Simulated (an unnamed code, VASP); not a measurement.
# Cross-check of Be2C (Fm-3m) between VASP and the unnamed code

Aim: how closely do two programs agree when they are given the same cell, functional and k mesh? The cell is taken from a series of runs on this material, whose earlier steps may have relaxed, scaled, displaced or heated it; both programs get it as it stands.

Main program and level: unnamed code; plane waves, with VASP 6.6.1 beside it; PBE0.

In doubt: a hybrid run on one k-point (step 3), which bears on gaps, levels and energies.

## Step 1: Starting point

The cell holds 48 atoms: 32 Be and 16 C. Cell: a = 7.497 Å, b = 7.497 Å, c = 7.497 Å, α = 109.5°, β = 109.5°, γ = 109.5°.

## Step 2: VASP: single point, PBE0

A single point takes one fixed geometry, so differences don't come from the geometry; what else differs is listed under the comparison.

Lines of VASP's logs that name or quote its potential files are left out.

The run reads the wave functions of an earlier VASP run, which isn't shown here.

INCAR reads:

```
SYSTEM = Be2C
PREC = Accurate
ENCUT = 520
EDIFF = 1E-06
NELM = 100
ISMEAR = -1
SIGMA = 0.01
LREAL = Auto
ALGO = Normal
LHFCALC = .TRUE.
AEXX = 0.25
GGA = PE
LASPH = .TRUE.
NBANDS = 97
PRECFOCK = Fast
LORBIT = 11
LWAVE = .FALSE.
LCHARG = .FALSE.
ISIF = 2
```

POSCAR reads:

```
Be2C
1.0
   -4.3283941200      4.3283941200      4.3283941200
    4.3283941200     -4.3283941200      4.3283941200
    4.3283941200      4.3283941200     -4.3283941200
Be C
32 16
Direct
    0.0000000000      0.0000000000      0.2500000000
    0.0000000000      0.2500000000      0.0000000000
    0.0000000000      0.5000000000      0.7500000000
    0.0000000000      0.7500000000      0.5000000000
    0.2500000000      0.0000000000      0.0000000000
    0.2500000000      0.2500000000      0.7500000000
    0.2500000000      0.5000000000      0.5000000000
    0.2500000000      0.7500000000      0.2500000000
    0.5000000000      0.0000000000      0.7500000000
    0.5000000000      0.2500000000      0.5000000000
    0.5000000000      0.5000000000      0.2500000000
    0.5000000000      0.7500000000      0.0000000000
    0.7500000000      0.0000000000      0.5000000000
    0.7500000000      0.2500000000      0.2500000000
    0.7500000000      0.5000000000      0.0000000000
    0.7500000000      0.7500000000      0.7500000000
    0.0000000000      0.0000000000      0.7500000000
    0.0000000000      0.2500000000      0.5000000000
    0.0000000000      0.5000000000      0.2500000000
    0.0000000000      0.7500000000      0.0000000000
    0.2500000000      0.0000000000      0.5000000000
    0.2500000000      0.2500000000      0.2500000000
    0.2500000000      0.5000000000      0.0000000000
    0.2500000000      0.7500000000      0.7500000000
    0.5000000000      0.0000000000      0.2500000000
    0.5000000000      0.2500000000      0.0000000000
    0.5000000000      0.5000000000      0.7500000000
    0.5000000000      0.7500000000      0.5000000000
    0.7500000000      0.0000000000      0.0000000000
    0.7500000000      0.2500000000      0.7500000000
    0.7500000000      0.5000000000      0.5000000000
    0.7500000000      0.7500000000      0.2500000000
    0.0000000000      0.0000000000      0.0000000000
    0.0000000000      0.2500000000      0.7500000000
    0.0000000000      0.5000000000      0.5000000000
    0.0000000000      0.7500000000      0.2500000000
    0.2500000000      0.0000000000      0.7500000000
    0.2500000000      0.2500000000      0.5000000000
    0.2500000000      0.5000000000      0.2500000000
    0.2500000000      0.7500000000      0.0000000000
    0.5000000000      0.0000000000      0.5000000000
    0.5000000000      0.2500000000      0.2500000000
    0.5000000000      0.5000000000      0.0000000000
    0.5000000000      0.7500000000      0.7500000000
    0.7500000000      0.0000000000      0.2500000000
    0.7500000000      0.2500000000      0.0000000000
    0.7500000000      0.5000000000      0.7500000000
    0.7500000000      0.7500000000      0.5000000000
```

KPOINTS reads:

```
Automatic mesh
0
Gamma
1 1 1
0 0 0
```

The projector-augmented-wave data sets are Be and C (PBE family, release 64).

Command:

```
> export OMP_NUM_THREADS=4
> mpirun -np 1 vasp_gam
```

Numbers of over 12 decimals in the logs are rounded to 6 here.

Log:

```text
[banner, memory and clock lines left out]
running    1 mpi-ranks, on    1 nodes
[...]
Offloading initialized ...    1 GPUs detected
[...]
LDA part: xc-table for (Slater+PW92), standard interpolation
 found WAVECAR, reading the header
 POSCAR, INCAR and KPOINTS ok, starting setup
[...]
reading WAVECAR
 the WAVECAR file was read successfully
 initial charge from wavefunction
 entering main loop
       N       E                     dE             d eps       ncg     rms          rms(c)
DAV:   1    -0.314749295159E+03   -0.31475E+03   -0.33085E+00   212   0.752E+00    0.177E+00
DAV:   2    -0.314773377846E+03   -0.24083E-01   -0.47476E-02   228   0.773E-01    0.130E+00
DAV:   3    -0.314768743035E+03    0.46348E-02   -0.25070E-03   244   0.152E-01    0.728E-01
DAV:   4    -0.314766870805E+03    0.18722E-02   -0.39255E-04   244   0.812E-02    0.415E-01
[...]
DAV:   8    -0.314765941767E+03    0.19660E-04   -0.69705E-06   236   0.992E-03    0.416E-02
DAV:   9    -0.314765936447E+03    0.53206E-05   -0.22861E-06   163   0.601E-03    0.235E-02
DAV:  10    -0.314765935449E+03    0.99714E-06   -0.10805E-06   148   0.423E-03
   1 F= -.31476594E+03 E0= -.31476594E+03  d E =-.372654E-14
```

Parts of OUTCAR (step 2):

```text
  Total       -6.2776388     -6.2776388     -6.2776388      0.0000000     -0.0000000      0.0000000
  in kB      -31.0074832    -31.0074832    -31.0074832      0.0000000     -0.0000000      0.0000000
  external PRESSURE =     -31.0074832 kB  Pullay stress =       0.0000000 kB

 POSITION                                       TOTAL-FORCE (eV/Angst)
 -----------------------------------------------------------------------------------
      1.08210      1.08210     -1.08210         0.000000     -0.000000      0.000000
      1.08210     -1.08210      1.08210         0.000000     -0.000000      0.000000
      5.41049      1.08210     -1.08210         0.000000     -0.000000     -0.000000
      5.41049     -1.08210      1.08210         0.000000     -0.000000     -0.000000
     -1.08210      1.08210      1.08210         0.000000     -0.000000      0.000000
      3.24630      3.24630     -1.08210         0.000000     -0.000000      0.000000
      3.24630      1.08210      1.08210         0.000000     -0.000000     -0.000000
      3.24630     -1.08210      3.24630         0.000000     -0.000000     -0.000000
      1.08210      5.41049     -1.08210         0.000000     -0.000000     -0.000000
      1.08210      3.24630      1.08210         0.000000     -0.000000      0.000000
      1.08210      1.08210      3.24630         0.000000     -0.000000      0.000000
      1.08210     -1.08210      5.41049         0.000000     -0.000000      0.000000
     -1.08210      5.41049      1.08210         0.000000     -0.000000     -0.000000
     -1.08210      3.24630      3.24630         0.000000     -0.000000     -0.000000
[...]
-----------------------------------------------------------------------------------
    total drift:                                0.000002     -0.000006      0.000007

  FREE ENERGIE OF THE ION-ELECTRON SYSTEM (eV)
  ---------------------------------------------------
  free  energy   TOTEN  =      -314.7659354494 eV

  energy  without entropy=     -314.7659354494  energy(sigma->0) =     -314.76593545

[... 3 further parts left out ...]
[key lines of the parts left out:]
E-fermi :   7.1282
```

The run ends at a pressure of -3.10 GPa.

## Step 3: unnamed code: single point, PBE0

The unnamed code runs on its default PAW (the set named soft_2) files.

The same cell, functional, mesh and smearing now go to the unnamed code.

input.yaml reads:

```yaml
crystal:
  lattice:
    - [-4.32839412, 4.32839412, 4.32839412]
    - [4.32839412, -4.32839412, 4.32839412]
    - [4.32839412, 4.32839412, -4.32839412]
  atoms:
    - { symbol: Be, position: [0.0, 0.0, 0.25] }
    - { symbol: Be, position: [0.0, 0.25, 0.0] }
    - { symbol: Be, position: [0.0, 0.5, 0.75] }
    - { symbol: Be, position: [0.0, 0.75, 0.5] }
    - { symbol: Be, position: [0.25, 0.0, 0.0] }
    - { symbol: Be, position: [0.25, 0.25, 0.75] }
    - { symbol: Be, position: [0.25, 0.5, 0.5] }
    - { symbol: Be, position: [0.25, 0.75, 0.25] }
    - { symbol: Be, position: [0.5, 0.0, 0.75] }
    - { symbol: Be, position: [0.5, 0.25, 0.5] }
    - { symbol: Be, position: [0.5, 0.5, 0.25] }
    - { symbol: Be, position: [0.5, 0.75, 0.0] }
    - { symbol: Be, position: [0.75, 0.0, 0.5] }
    - { symbol: Be, position: [0.75, 0.25, 0.25] }
    - { symbol: Be, position: [0.75, 0.5, 0.0] }
    - { symbol: Be, position: [0.75, 0.75, 0.75] }
    - { symbol: Be, position: [0.0, 0.0, 0.75] }
    - { symbol: Be, position: [0.0, 0.25, 0.5] }
    - { symbol: Be, position: [0.0, 0.5, 0.25] }
    - { symbol: Be, position: [0.0, 0.75, 0.0] }
    - { symbol: Be, position: [0.25, 0.0, 0.5] }
    - { symbol: Be, position: [0.25, 0.25, 0.25] }
    - { symbol: Be, position: [0.25, 0.5, 0.0] }
    - { symbol: Be, position: [0.25, 0.75, 0.75] }
    - { symbol: Be, position: [0.5, 0.0, 0.25] }
    - { symbol: Be, position: [0.5, 0.25, 0.0] }
    - { symbol: Be, position: [0.5, 0.5, 0.75] }
    - { symbol: Be, position: [0.5, 0.75, 0.5] }
    - { symbol: Be, position: [0.75, 0.0, 0.0] }
    - { symbol: Be, position: [0.75, 0.25, 0.75] }
    - { symbol: Be, position: [0.75, 0.5, 0.5] }
    - { symbol: Be, position: [0.75, 0.75, 0.25] }
    - { symbol: C, position: [0.0, 0.0, 0.0] }
    - { symbol: C, position: [0.0, 0.25, 0.75] }
    - { symbol: C, position: [0.0, 0.5, 0.5] }
    - { symbol: C, position: [0.0, 0.75, 0.25] }
    - { symbol: C, position: [0.25, 0.0, 0.75] }
    - { symbol: C, position: [0.25, 0.25, 0.5] }
    - { symbol: C, position: [0.25, 0.5, 0.25] }
    - { symbol: C, position: [0.25, 0.75, 0.0] }
    - { symbol: C, position: [0.5, 0.0, 0.5] }
    - { symbol: C, position: [0.5, 0.25, 0.25] }
    - { symbol: C, position: [0.5, 0.5, 0.0] }
    - { symbol: C, position: [0.5, 0.75, 0.75] }
    - { symbol: C, position: [0.75, 0.0, 0.25] }
    - { symbol: C, position: [0.75, 0.25, 0.0] }
    - { symbol: C, position: [0.75, 0.5, 0.75] }
    - { symbol: C, position: [0.75, 0.75, 0.5] }
basis:
  ecutwfc: 420.0
  ecutrho_ratio: 4
  xc_grid: 2
  fft_grid_basis: typed
  precision: f64
kpoints:
  mp_grid: { grid: [1, 1, 1] }
hamiltonian:
  xc: pbe0
  pseudopotentials: { kind: paw }
scf:
  max_iter: 80
  occupations: { method: fermi_dirac, width: 0.01 }
output:
  forces: true
checkpoint:
  write: "../host.hyb.run"
  compress: false
  write_wavefunctions: true
  write_every: 100000
```

Command:

```
> dft run input.yaml --threads 4 --pin off --max-ram 9420MiB --backend cpu --events-out ev --progress --plain --runs-dir out
```

Log:

```text
Engine: dft, aarch64-unknown-linux-gnu
Pseudopotentials: kind: paw
Pseudopotential: Be, paw, valence charge 2, recommended cutoff 420 eV (normal), Be.paw
Pseudopotential: C, paw, valence charge 4, recommended cutoff 420 eV (normal), C.paw
Functional definition: PBE0
  parameter a = 0.25
  parameter kappa = 0.804
  parameter beta = 0.066725
  exchange = (1 - a)*pbe_x(kappa = kappa, mu = beta*pi^2/3) + a*exact_x
  correlation = pbe_c(beta = beta)
Crystal: 48 atoms, lattice volume = 324.370 Å³
Basis set: ecut = 420 eV, 6363 PW (Γ), exchange–correlation on 108×108×108 points (8 copies of the dense FFT grid, shifted against one another)
Bands: 112, of which v1, the nominal top of the filled ones, is band 64 counted from 1 (63 counted from 0)
Symmetry: 768 space group operations
Space group: Fm-3m (ITA 225), of the structure as read, at distance tolerance 6.9e-5 Å
k-points: 1
Non-local potential: Be, projectors of the file, l = 0: 2, l = 1: 2, l = 2: 1
Non-local potential: C, projectors of the file, l = 0: 2, l = 1: 2, l = 2: 1
PAW form: soft (Blöchl's): semilocal exchange-correlation on the pseudo side does not see the compensation charge
PAW frozen core: Be, regenerated for the run's functional, and the local potential with it (the file was generated under x = pbe(κ = 0.804, μ = 0.219515), c = pbe(β = 0.066725))
PAW frozen core: C, regenerated for the run's functional, and the local potential with it (the file was generated under x = pbe(κ = 0.804, μ = 0.219515), c = pbe(β = 0.066725))
PAW one-centre angular grid: Be, 110 points (default); XC on 64 Gauss nodes
PAW one-centre angular grid: C, 110 points (default); XC on 64 Gauss nodes
Initial density: superposition of atomic densities (neutral atoms: chi_scale 0, normalization atom), corrected by the library's trained network
Initial wavefunctions: pseudopotential atomic-orbital guess
Functional: x = pbe(κ = 0.804, μ = 0.219515), c = pbe(β = 0.066725), warm-up for x = 0.75 pbe(κ = 0.804, μ = 0.219515) + 0.25 exact, c = pbe(β = 0.066725)
SCF iter   1: F=—  HF=-6990.591644 eV  |F-HF|=—  |Δ(HF+E_count)|=         —  Δρ=5.69e-3  dr2=1.25e-1  ethr=1.77e-3  ⟨swp⟩=10.0  Hψ=595  notcnv=0
preconditioner: auto → none  [insulator: Δε(μ)=1.167 eV  Ē_g=13.071 eV  σ=0.010 eV  W_gap=1.00  n_scr=78 (ndim 8)  ℏωp=23.3 eV  f_vac=0.000  D(μ)=0.00/eV (n_scr^D=0)]
iter 2 solved again at ethr=4.06e-6 eV; its pass at ethr=9.77e-5 eV (dr2=5.20e-3 eV) is discarded
SCF iter   2: F=—  HF=-6990.557704 eV  |F-HF|=—  |Δ(HF+E_count)|=   3.39e-2  Δρ=1.51e-3  dr2=5.21e-3  ethr=4.06e-6  ⟨swp⟩=3.0  Hψ=531  notcnv=0
SCF iter   3: F=—  HF=-6990.556710 eV  |F-HF|=—  |Δ(HF+E_count)|=   9.93e-4  Δρ=5.24e-4  dr2=3.86e-4  ethr=4.06e-6  ⟨swp⟩=3.0  Hψ=259  notcnv=0
SCF iter   4: F=-6990.556925 eV  HF=-6990.556925 eV  |F-HF|=2.02e-7  |Δ(HF+E_count)|=   2.15e-4  Δρ=2.46e-5  dr2=1.35e-6  ethr=3.02e-7  ⟨swp⟩=3.0  Hψ=208  notcnv=0
SCF 1 stopped early in 4 iterations: F = -6990.556925 eV  dr2 = 1.35e-6
  greatest PAW one-centre occupation: 0.611 electrons in one spin orbital (limit 2), on the C atom at site 47 (counted from 0), in its partial waves of l = 0
Initial density: handed on by an earlier stage of this run
Initial wavefunctions: those handed on with the density
Functional: x = 0.75 pbe(κ = 0.804, μ = 0.219515) + 0.25 exact, c = pbe(β = 0.066725)
Exchange kernel: α = 0.2500, full range, Wigner–Seitz truncation, v(0) = 1636.9047 eV·Å³, q-mesh 1×1×1, nearest image of the exchange supercell L = 7.50 Å, pair-density grid 32×32×32, without the augmentation charges, whose exchange is taken in its separable form (sized by the pseudopotential files, 45×45×45 at the most)
Frozen-core exchange: fock
SCF iter   1: F=—  HF=-6999.157676 eV  |F-HF|=—  |Δ(HF+E_count)|=         —  Δρ=5.10e-3  dr2=4.17e-2  ethr=1.06e-8  ⟨swp⟩=9.0  Hψ=705  notcnv=0
preconditioner: auto → none  [insulator: Δε(μ)=2.679 eV  Ē_g=15.687 eV  σ=0.010 eV  W_gap=1.00  n_scr=78 (ndim 8)  ℏωp=23.3 eV  f_vac=0.000  D(μ)=0.00/eV (n_scr^D=0)]
SCF iter   2: F=—  HF=-6999.142419 eV  |F-HF|=—  |Δ(HF+E_count)|=   1.53e-2  Δρ=2.32e-3  dr2=1.12e-2  ethr=1.06e-8  ⟨swp⟩=4.0  Hψ=352  notcnv=0
SCF iter   3: F=—  HF=-6999.174895 eV  |F-HF|=—  |Δ(HF+E_count)|=   3.25e-2  Δρ=5.31e-4  dr2=1.04e-3  ethr=1.06e-8  ⟨swp⟩=5.0  Hψ=362  notcnv=0
SCF iter   4: F=—  HF=-6999.174551 eV  |F-HF|=—  |Δ(HF+E_count)|=   3.44e-4  Δρ=3.83e-5  dr2=5.04e-5  ethr=1.06e-8  ⟨swp⟩=4.0  Hψ=314  notcnv=0
SCF iter   5: F=-6999.174937 eV  HF=-6999.174955 eV  |F-HF|=1.80e-5  |Δ(HF+E_count)|=   4.04e-4  Δρ=7.59e-5  dr2=2.47e-5  ethr=3.41e-9  ⟨swp⟩=5.0  Hψ=301  notcnv=0
SCF 2 stopped early in 5 iterations: F = -6999.174937 eV  dr2 = 2.47e-5
  greatest PAW one-centre occupation: 0.613 electrons in one spin orbital (limit 2), on the C atom at site 47 (counted from 0), in its partial waves of l = 0
hybrid outer 1: dexx = +4.142e-2 eV, tail = 6.51e-5 eV
Exchange kernel: α = 0.2500, full range, Wigner–Seitz truncation, v(0) = 1636.9047 eV·Å³, q-mesh 1×1×1, nearest image of the exchange supercell L = 7.50 Å, pair-density grid 32×32×32, without the augmentation charges, whose exchange is taken in its separable form (sized by the pseudopotential files, 45×45×45 at the most)
Frozen-core exchange: fock
SCF iter   1: F=—  HF=-6999.175073 eV  |F-HF|=—  |Δ(HF+E_count)|=         —  Δρ=1.47e-5  dr2=6.23e-7  ethr=2.54e-7  ⟨swp⟩=3.0  Hψ=238  notcnv=0
preconditioner: auto → none  [insulator: Δε(μ)=2.704 eV  Ē_g=15.690 eV  σ=0.010 eV  W_gap=1.00  n_scr=78 (ndim 8)  ℏωp=23.3 eV  f_vac=0.000  D(μ)=0.00/eV (n_scr^D=0)]
SCF iter   2: F=—  HF=-6999.175074 eV  |F-HF|=—  |Δ(HF+E_count)|=   1.49e-6  Δρ=1.30e-5  dr2=5.79e-7  ethr=4.05e-10  ⟨swp⟩=4.0  Hψ=268  notcnv=0
SCF iter   3: F=-6999.175074 eV  HF=-6999.175074 eV  |F-HF|=1.32e-9  |Δ(HF+E_count)|=   1.88e-7  Δρ=2.23e-6  dr2=2.79e-8  ethr=4.05e-10  ⟨swp⟩=3.0  Hψ=224  notcnv=0
SCF 3 converged in 3 iterations: F = -6999.175074 eV  dr2 = 2.79e-8
  Residual-converged pass: ⟨swp⟩=2.0  Hψ=176  notcnv=0  max |occ|·‖R‖ = 3.5e-6 eV (tolerance 6.7e-6 eV)  dr2=2.77e-8  dr2_onsite=4.46e-10  max |Δocc| = 0.0e0
hybrid outer 2: dexx = +1.245e-6 eV, tail = 5.90e-8 eV, Δε = 1.40e-3 eV (about 6.33e-5 eV left of the loop's levels)
hybrid SCF converged: 2 outer / 8 inner (+4 warm-up), last move |dexx| = 1.25e-6 eV, tail = 5.90e-8 eV
Stability not checked: this state was not tested for a lower state beside it, because the functional holds exact exchange (a hybrid, or Hartree-Fock), whose exchange loop this test does not read (fock_operator; see scf.lower_state_search)
Free energy (F): -6999.175074 eV
Frozen-core exchange: fock
Harris-Foulkes:  -6999.175074 eV  (|F-HF|=1.32e-9)
Internal energy: -6999.175074 eV  (E = F + TS)
E sigma→0 (E₀):  -6999.175074 eV
Fermi energy:    10.110075 eV
--- Per-component energies (eV) ---
  E_band       = 212.998328
  E_kinetic    = 2175.947299
  E_local      = -1395.249879  (includes V_loc(G=0)·N_el)
  E_nonlocal   = 548.013164
  E_hartree    = 447.678445
  E_xc         = -1113.275058
  E_vxc        = -1290.263940  (∫ρ·V_xc dr)
  E_exx        = -289.983328  (= α·E_x^exact, valence–valence)
  E_paw        = -3528.211190  (= ΣΔE_a)
  E_vpaw       = -140.837862  (= ΣTr[D̂ρ^β])
  E_aug_tail   = 0.000118  (compensation charges beyond the density's cutoff)
  E_ewald      = -3843.543633
  E_core_change = -0.551017  (= ΣΔE_core)
  E_smearing   = -0.000000  (= −TS)
  E_closure    = 0.000003  (closes the sum)
  Σ components = -6999.175074   (vs F -6999.175074, Δ=0.00e0)
--- Forces (eV/Å), atoms counted from 1 ---
  atom   1  Be     0.00000000     0.00000000     0.00000000
  atom   2  Be     0.00000000     0.00000000    -0.00000000
  atom   3  Be     0.00000000     0.00000000     0.00000000
  atom   4  Be     0.00000000     0.00000000     0.00000000
  atom   5  Be     0.00000000     0.00000000     0.00000000
  atom   6  Be     0.00000000     0.00000000     0.00000000
  atom   7  Be     0.00000000     0.00000000     0.00000000
  atom   8  Be     0.00000000     0.00000000     0.00000000
  atom   9  Be     0.00000000     0.00000000     0.00000000
  atom  10  Be     0.00000000     0.00000000     0.00000000
  atom  11  Be     0.00000000     0.00000000     0.00000000
  atom  12  Be     0.00000000     0.00000000     0.00000000
  atom  13  Be     0.00000000     0.00000000    -0.00000000
  atom  14  Be     0.00000000     0.00000000     0.00000000
  atom  15  Be     0.00000000     0.00000000     0.00000000
  atom  16  Be     0.00000000     0.00000000     0.00000000
  atom  17  Be    -0.00000000     0.00000000     0.00000000
  atom  18  Be     0.00000000    -0.00000000    -0.00000000
  atom  19  Be     0.00000000    -0.00000000    -0.00000000
  atom  20  Be    -0.00000000     0.00000000     0.00000000
  atom  21  Be     0.00000000     0.00000000    -0.00000000
  atom  22  Be     0.00000000    -0.00000000    -0.00000000
  atom  23  Be    -0.00000000     0.00000000    -0.00000000
  atom  24  Be     0.00000000     0.00000000    -0.00000000
[...]
atom  41  C     -0.00000000     0.00000000     0.00000000
  atom  42  C     -0.00000000     0.00000000     0.00000000
  atom  43  C     -0.00000000    -0.00000000     0.00000000
  atom  44  C     -0.00000000     0.00000000     0.00000000
  atom  45  C     -0.00000000     0.00000000     0.00000000
  atom  46  C     -0.00000000     0.00000000     0.00000000
  atom  47  C     -0.00000000     0.00000000     0.00000000
  atom  48  C     -0.00000000     0.00000000     0.00000000
  max |Σ_I F_I| component: 7.28e-22 eV/Å
--- Band table (eV) ---
  k-point 0: bands = [... 60 lower, 6.4599, 8.7581, 8.7581, 8.7581, 11.4621, 11.4621, 11.4621, 14.6988, ... 33 higher]
  guard bands above this table: 11 of the run's 112 bands. The solve was not asked for them (output.publish_guard_bands: true or output.eigenvalues: true publishes all)
```

Run time: 7.5 s. Hardware: 4 threads of Arm Neoverse V2, shared host; peak memory 0.73 GiB.

In the SCF lines HF is the Harris–Foulkes energy and dr2 the Hartree energy of the density residual, in eV; the loop may stop once dr2 is under the threshold and the program's other checks hold. Hψ counts applications of the Hamiltonian.

## Step 4: Side by side

Known differences besides the potentials themselves: exact exchange at q = 0 is treated differently, which shows on coarse meshes; VASP keeps PBE cores, the unnamed code makes them for the functional; the cutoff is 420 eV in the unnamed code and 520 eV in VASP (PREC = Accurate, projectors in real space); VASP takes a coarser grid for exact exchange (PRECFOCK = Fast). Total energies have different zeros and are not compared.

Both answers:

```
              quantity  unnamed  VASP  difference
gap on the k mesh (eV)   2.704  2.859      -0.155
```

A gap on the mesh is an upper bound, since the band edges may lie between its points.

## Step 5: Outcome

```
difference in gap on the k mesh (single point, PBE0) : -0.16 eV
```

What this shows: The difference in gap on the k mesh is -0.16 eV (single point, PBE0), beyond the 0.08 eV picked in this series as the mark of a large difference. What causes the difference of the single point, PBE0 pair stays open here. How closely two codes agree says nothing of how well the functional describes the real material.

[Lines on the potential files, build, host, timing and source positions are cut from VASP's logs without a mark.]

[Logs are printed without paths, hosts, clocks, repeated set-up lines and the standing remarks that a program may print on its own settings, such as how far it seeks lower states.]

[Hosts, paths, dates, database ids (printed as entryN), source tags and the programs' standing remarks are cut or masked in the printed files.]

[VASP runs that did not converge can be left out without a line of their own.]
